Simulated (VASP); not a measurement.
# BaOsO3 (Pm-3m) in VASP: notebook

The runs below take BaOsO3 through relaxation of cell and atoms, single point, with PBEsol+D3(BJ), LDA.

Program: VASP 6.6.1. These are calculated values, not measurements. Logs are shortened: lines on timing, memory, paths and dates and some standing lists are left out, and cuts for length are marked.

## (1) The cell of the first run

Symmetry: Pm-3m, No. 221, cubic system. Conventional cell: a = 4.064 Å, b = 4.064 Å, c = 4.064 Å, α = 90.00°, β = 90.00°, γ = 90.00°. Within 3.8 Å of Ba (site symmetry m-3m) lie 12 O at 2.87 Å and 8 Os at 3.52 Å. Within 2.7 Å of Os (site symmetry m-3m) lie 6 O at 2.03 Å. Within 2.7 Å of O (site symmetry 4/mmm) lie 2 Os at 2.03 Å.

## (2) Relaxation of cell and atoms, PBEsol+D3(BJ)

Contents of INCAR:

```
PREC = Accurate
ENCUT = 600
EDIFF = 1E-7
ISMEAR = 0
SIGMA = 0.1
LREAL = F
LASPH = T
NELM = 120
ALGO = Normal
ISIF = 3
LWAVE = F
LCHARG = F
GGA = PS
IVDW = 12
IBRION = 2
NSW = 80
EDIFFG = -0.01
GGA_COMPAT = F
NELMIN = 4
```

Contents of KPOINTS:

```
regular mesh
0
Gamma
  6 6 6
```

Contents of POSCAR:

```
BaOsO3
1.0
    4.0642300000      0.0000000000      0.0000000000
    0.0000000000      4.0642300000      0.0000000000
    0.0000000000      0.0000000000      4.0642300000
Ba Os O
1 1 3
Direct
    0.0000000000      0.0000000000      0.0000000000
    0.5000000000      0.5000000000      0.5000000000
    0.0000000000      0.5000000000      0.5000000000
    0.5000000000      0.0000000000      0.5000000000
    0.5000000000      0.5000000000      0.0000000000
```

Potentials or basis: VASP PAW PBE potentials, release 64 (Ba_sv, Os, O).

Run with:

```console
$ cat potpaw_PBE.64/Ba_sv/POTCAR potpaw_PBE.64/Os/POTCAR potpaw_PBE.64/O/POTCAR > POTCAR
$ mpirun -np 1 vasp_std > vasp.out
```

OUTCAR:

```text
PREC = Accurate
   ENCUT = 600
   EDIFF = 1E-7
   ISMEAR = 0
   LREAL = F
   LASPH = T
   NELM = 120
   ISIF = 3
   GGA = PS
   IVDW = 12
   IBRION = 2
   NSW = 80
   EDIFFG = -0.01
   NELMIN = 4
 IVDW          = 12

 ion  position               nearest neighbor table
   1  0.000  0.000  0.000-   3 2.87   4 2.87   5 2.87   3 2.87   4 2.87   3 2.87   5 2.87   3 2.87
                             4 2.87   5 2.87   4 2.87   5 2.87   2 3.52   2 3.52   2 3.52   2 3.52
   2  0.500  0.500  0.500-   3 2.03   4 2.03   5 2.03   5 2.03   4 2.03   3 2.03   1 3.52   1 3.52
                             1 3.52   1 3.52   1 3.52   1 3.52   1 3.52   1 3.52
   3  0.000  0.500  0.500-   2 2.03   2 2.03   1 2.87   1 2.87   1 2.87   1 2.87
   4  0.500  0.000  0.500-   2 2.03   2 2.03   1 2.87   1 2.87   1 2.87   1 2.87
   5  0.500  0.500  0.000-   2 2.03   2 2.03   1 2.87   1 2.87   1 2.87   1 2.87

  LATTYP: Found a simple cubic cell.
 ALAT       =     4.0642300000

  Lattice vectors:

 A1 = (   4.0642300000,   0.0000000000,   0.0000000000)
 A2 = (   0.0000000000,   4.0642300000,   0.0000000000)
 A3 = (   0.0000000000,   0.0000000000,   4.0642300000)

Analysis of symmetry for initial positions (statically):
=====================================================================
 Subroutine PRICEL returns:
 Original cell was already a primitive cell.

 Routine SETGRP: Setting up the symmetry group for a
 simple cubic supercell.

 Subroutine GETGRP returns: Found 48 space group operations
 (whereof 48 operations were pure point group operations)
 out of a pool of 48 trial point group operations.

The static configuration has the point symmetry O_h .

Analysis of symmetry for dynamics (positions and initial velocities):
=====================================================================
 Subroutine PRICEL returns:
 Original cell was already a primitive cell.

 Routine SETGRP: Setting up the symmetry group for a
 simple cubic supercell.

 Subroutine GETGRP returns: Found 48 space group operations
 (whereof 48 operations were pure point group operations)
 out of a pool of 48 trial point group operations.

The dynamic configuration has the point symmetry O_h .

 Subroutine INISYM returns: Found 48 space group operations
 (whereof 48 operations are pure point group operations),
 and found     1 'primitive' translations

----------------------------------------------------------------------------------------

                                     Primitive cell

  volume of cell :      67.1328

  direct lattice vectors                    reciprocal lattice vectors
     4.064230000  0.000000000  0.000000000     0.246049067  0.000000000  0.000000000
     0.000000000  4.064230000  0.000000000     0.000000000  0.246049067  0.000000000
     0.000000000  0.000000000  4.064230000     0.000000000  0.000000000  0.246049067

  length of vectors
     4.064230000  4.064230000  4.064230000     0.246049067  0.246049067  0.246049067

  position of ions in fractional coordinates (direct lattice)
     0.000000000  0.000000000  0.000000000
     0.500000000  0.500000000  0.500000000
     0.000000000  0.500000000  0.500000000
     0.500000000  0.000000000  0.500000000
     0.500000000  0.500000000  0.000000000

  ion indices of the primitive-cell ions
   primitive index   ion index
                 1           1
                 2           2
                 3           3
                 4           4
                 5           5

----------------------------------------------------------------------------------------

 KPOINTS: regular mesh

Automatic generation of k-mesh.
 Grid dimensions read from file:
 generate k-points for:    6    6    6

 Generating k-lattice:

  Cartesian coordinates                     Fractional coordinates (reciprocal lattice)
     0.041008178  0.000000000  0.000000000     0.166666667  0.000000000  0.000000000
     0.000000000  0.041008178  0.000000000     0.000000000  0.166666667  0.000000000
     0.000000000  0.000000000  0.041008178     0.000000000  0.000000000  0.166666667

  Length of vectors
     0.041008178  0.041008178  0.041008178

  Shift w.r.t. Gamma in fractional coordinates (k-lattice)
     0.000000000  0.000000000  0.000000000

 Subroutine IBZKPT returns following result:
 ===========================================

 Found     20 irreducible k-points:

 Following reciprocal coordinates:
            Coordinates               Weight
  0.000000  0.000000  0.000000      1.000000
  0.166667  0.000000  0.000000      6.000000
  0.333333  0.000000  0.000000      6.000000
  0.500000  0.000000  0.000000      3.000000
  0.166667  0.166667  0.000000     12.000000
  0.333333  0.166667  0.000000     24.000000
[... 12 lines left out ...]
  0.500000  0.500000  0.333333      6.000000
  0.500000  0.500000  0.500000      1.000000
   k-points           NKPTS =     20   k-points in BZ     NKDIM =     20   number of bands    NBANDS=     22
   number of dos      NEDOS =    301   number of ions     NIONS =      5
   total plane-waves  NPLWV =  32768
   dimension x,y,z NGX =    32 NGY =   32 NGZ =   32
   dimension x,y,z NGXF=    64 NGYF=   64 NGZF=   64
   ions per type =               1   1   3
   NGX,Y,Z   is equivalent  to a cutoff of  13.09, 13.09, 13.09 a.u.
   NGXF,Y,Z  is equivalent  to a cutoff of  26.18, 26.18, 26.18 a.u.
 SYSTEM =  unknown system
   PREC   = accura    normal or accurate (medium, high low for compatibility)
   ISTART =      0    job   : 0-new  1-cont  2-samecut
   ICHARG =      2    charge: 1-file 2-atom 10-const
   ISPIN  =      1    spin polarized calculation?
   LNONCOLLINEAR =      F non collinear calculations
   LSORBIT =      F    spin-orbit coupling
   LASPH  =      T    aspherical Exc in radial PAW
   ENCUT  =  600.0 eV  44.10 Ry    6.64 a.u.   8.12  8.12  8.12*2*pi/ulx,y,z
   NELM   =    120;   NELMIN=  4; NELMDL= -5     # of ELM steps
   EDIFF  = 0.1E-06   stopping-criterion for ELM
   LREAL  =      F    real-space projection
   EDIFFG = -.1E-01   stopping-criterion for IOM
   NSW    =     80    number of steps for IOM
   IBRION =      2    ionic relax: 0-MD 1-quasi-New 2-CG
   NFREE  =      1    steps in history (QN), initial steepest desc. (CG)
   ISIF   =      3    stress and relaxation
   ISYM   =      2    0-nonsym 1-usesym 2-fastsym
   POTIM  = 0.5000    time-step for ionic-motion
   TEBEG  =    0.0;   TEEND  =   0.0 temperature during run
   PSTRESS=    0.0 pullay stress
   NELECT =      36.0000    total number of electrons
   NUPDOWN=      -1.0000    fix difference up-down
   EMIN   =  10.00;   EMAX   =-10.00  energy-range for DOS
   EFERMI =   0.00;   METHOD = LEGACY
   ISMEAR =     0;   SIGMA  =   0.10  broadening in eV -4-tet -1-fermi 0-gaus
   EFERMI_NEDOS =   21; number of points for ismear=-14 and -15
   IALGO  =     38    algorithm
   IMIX   =      4    mixing-type and parameters
     AMIX     =   0.40;   BMIX     =  1.00
     AMIX_MAG =   1.60;   BMIX_MAG =  1.00
  volume/ion in A,a.u.               =      13.43        90.61
  Fermi-wavevector in a.u.,A,eV,Ry     =   1.330038  2.513407 24.068721  1.769001
  Thomas-Fermi vector in A             =   2.459155
   LORBIT       =      0    0 simple, 1 ext, 2 COOP (PROOUT), +10 PAW based schemes
   GGA     = PS    functional components
   LHFCALC =     F    Hartree Fock is set to
   AEXX    =    0.0000 exact exchange contribution
   IVDW    =    12    specifies the selected vdW correction
   LEPSILON=     F    determine dielectric tensor
   LRPA    =     F    only Hartree local field effects (RPA)
 conjugate gradient relaxation of ions
 non-spin polarized calculation
 Gauss-broadening in eV      SIGMA  =   0.10
  energy-cutoff  :      600.00
  volume of cell :       67.13
 maximum number of plane-waves:      2272
   NGX = 17   NGY = 17   NGZ = 17

--------------------------------------- Ionic step        1  -------------------------------------------

 number of electron      36.0000017 magnetization

 Free energy of the ion-electron system (eV)
  ---------------------------------------------------
  ext. energy  EPLUGINS =         0.00000000
  ---------------------------------------------------
  free energy    TOTEN  =       -38.46607467 eV

  energy without entropy =      -38.44052119  energy(sigma->0) =      -38.45329793

------------------------ aborting loop because EDIFF is reached ----------------------------------------

 Edisp (eV)   -1.21784

 E8    (eV) :    -0.8462

  FORCE on cell =-STRESS in cart. coord.  units (eV):
  Direction    XX          YY          ZZ          XY          YZ          ZX
  --------------------------------------------------------------------------------------
  -------------------------------------------------------------------------------------
  Total      -4.57728    -4.57728    -4.57728     0.00000     0.00000    -0.00000
  in kB    -109.24048  -109.24048  -109.24048     0.00000     0.00000    -0.00000
  external pressure =     -109.24 kB  Pullay stress =        0.00 kB
[... 110 lines left out ...]
  energy  without entropy=      -39.7979488696  energy(sigma->0) =      -39.80993914

--------------------------------------- Ionic step        4  -------------------------------------------

 number of electron      35.9999996 magnetization

 Free energy of the ion-electron system (eV)
  ---------------------------------------------------
  ext. energy  EPLUGINS =         0.00000000
  ---------------------------------------------------
  free energy    TOTEN  =       -38.52758514 eV

  energy without entropy =      -38.50362871  energy(sigma->0) =      -38.51560692

 E-fermi :   5.9832     XC(G=0): -11.9158

 val. band max:        5.9664302173   @ k =   0.5000   0.0000   0.0000
 cond. band min:       5.9960532410   @ k =   0.5000   0.1667   0.0000
 fundamental gap:      0.0296230236
 Fermi energy:         5.9831819254

 k-point     1 :       0.0000    0.0000    0.0000
  band No.  band energies     occupation
      1     -21.2661      2.00000
      2     -14.2289      2.00000
      3     -13.5200      2.00000
      4     -13.5200      2.00000
      5      -6.4664      2.00000
      6      -6.4664      2.00000
[... 525 lines left out ...]
  FREE ENERGIE OF THE ION-ELECTRON SYSTEM (eV)
  ---------------------------------------------------
  free  energy   TOTEN  =       -39.8219787569 eV

  energy  without entropy=      -39.7980223254  energy(sigma->0) =      -39.81000054

 reached required accuracy - stopping structural energy minimisation
```

Run time: 66 s. Hardware: 1 thread of Intel Xeon 8481C, shared host; peak memory 0.23 GiB.

What came out:

* Free energy: -39.8220 eV
* Relaxed volume: 12.66 Å³/atom
* Relaxed cell: a = 3.986 Å, b = 3.986 Å, c = 3.986 Å, α = 90.00°, β = 90.00°, γ = 90.00°
* Space group after relaxing (to 0.1 Å): Pm-3m (No. 221)
* Energy gained by relaxing: 27.6 meV/atom
* Ionic steps: 4
* Pressure after relaxing: 0.0 GPa
* Band gap on the k mesh: zero (bands 18 and 19 overlap by 4.10 eV)
* Dispersion energy per atom: -0.259 eV

Step by step:
| step | energy change (eV) | largest force (eV/Å) | pressure (GPa) | volume (Å³) |
| --- | --- | --- | --- | --- |
| 1 | 0.0000 | 0.0000 | -10.92 | 67.13 |
| 2 | 0.1326 | 0.0000 | 19.93 | 58.63 |
| 3 | -0.1380 | 0.0000 | -0.23 | 63.38 |
| 4 | -0.1381 | 0.0000 | 0.02 | 63.31 |

Final structure:
```cif
data_structure
_symmetry_space_group_name_H-M 'P 1'
_symmetry_Int_Tables_number 1
_cell_length_a 3.9855
_cell_length_b 3.9855
_cell_length_c 3.9855
_cell_angle_alpha 90.000
_cell_angle_beta 90.000
_cell_angle_gamma 90.000
_cell_volume 63.31
loop_
_atom_site_label
_atom_site_type_symbol
_atom_site_fract_x
_atom_site_fract_y
_atom_site_fract_z
_atom_site_occupancy
Ba1 Ba 0.00000 0.00000 0.00000 1
Os1 Os 0.50000 0.50000 0.50000 1
O1 O 0.00000 0.50000 0.50000 1
O2 O 0.50000 0.00000 0.50000 1
O3 O 0.50000 0.50000 0.00000 1
```

Caveat: the PAW data sets were made with another functional, which shifts forces and pressure a little; spin-orbit coupling is left out, which moves the levels of the heavy elements.

## (3) Single point, LDA

This run uses another cell than the first one, of 12.34 Å³/atom.

Contents of INCAR:

```
PREC = Accurate
ENCUT = 600
EDIFF = 1E-6
ISMEAR = 0
SIGMA = 0.1
LREAL = False
LASPH = True
NELM = 120
ALGO = Normal
ISIF = 2
LWAVE = False
LCHARG = False
GGA = CA
NBANDS = 26
GGA_COMPAT = False
```

KPOINTS is that of step 2.

POSCAR, as its differences from that of step 2:

```diff
@@ -2,5 +2,5 @@
 1.0
-    4.0642300000      0.0000000000      0.0000000000
-    0.0000000000      4.0642300000      0.0000000000
-    0.0000000000      0.0000000000      4.0642300000
+    3.9517987830      0.0000000000      0.0000000000
+    0.0000000000      3.9517987830      0.0000000000
+    0.0000000000      0.0000000000      3.9517987830
 Ba Os O
```

Potentials or basis: VASP PAW LDA potentials, release 64 (Ba_sv, Os, O).

Run with:

```console
$ cat potpaw_LDA.64/Ba_sv/POTCAR potpaw_LDA.64/Os/POTCAR potpaw_LDA.64/O/POTCAR > POTCAR
$ mpirun -np 1 vasp_std > vasp.out
```

Run time: 20 s. Hardware: 1 thread of Intel Xeon 8481C, shared host; peak memory 0.18 GiB.

The run converged. Its results:

```yaml
Free_energy: -40.8970 eV
Pressure: 4.3 GPa
Band_gap_on_the_k_mesh: zero (bands 18 and 19 overlap by 4.26 eV)
```

Levels at points of the mesh, in eV from the Fermi level:
```csv
k point,band 14,band 15,band 16,band 17,band 18,band 19,band 20,band 21,band 22,band 23
"(0.00, 0.00, 0.00)",-3.26,-3.26,-3.26,-3.18,-3.18,-3.18,0.40,0.40,2.27,2.27
"(0.50, 0.00, 0.00)",-5.00,-3.99,-3.99,-3.04,-0.02,-0.02,0.42,3.07,4.43,5.02
"(0.50, 0.50, 0.00)",-3.79,-3.79,-3.03,-0.04,-0.04,0.60,1.56,5.26,5.71,6.60
"(0.50, 0.50, 0.50)",-2.94,-2.94,-2.94,1.08,1.08,1.08,3.98,3.98,3.98,6.60
```

Caveat: the cell stands under pressure; spin-orbit coupling is left out, which moves the levels of the heavy elements.

The gap in the log of VASP goes by the Fermi energy; the results here count the filled bands.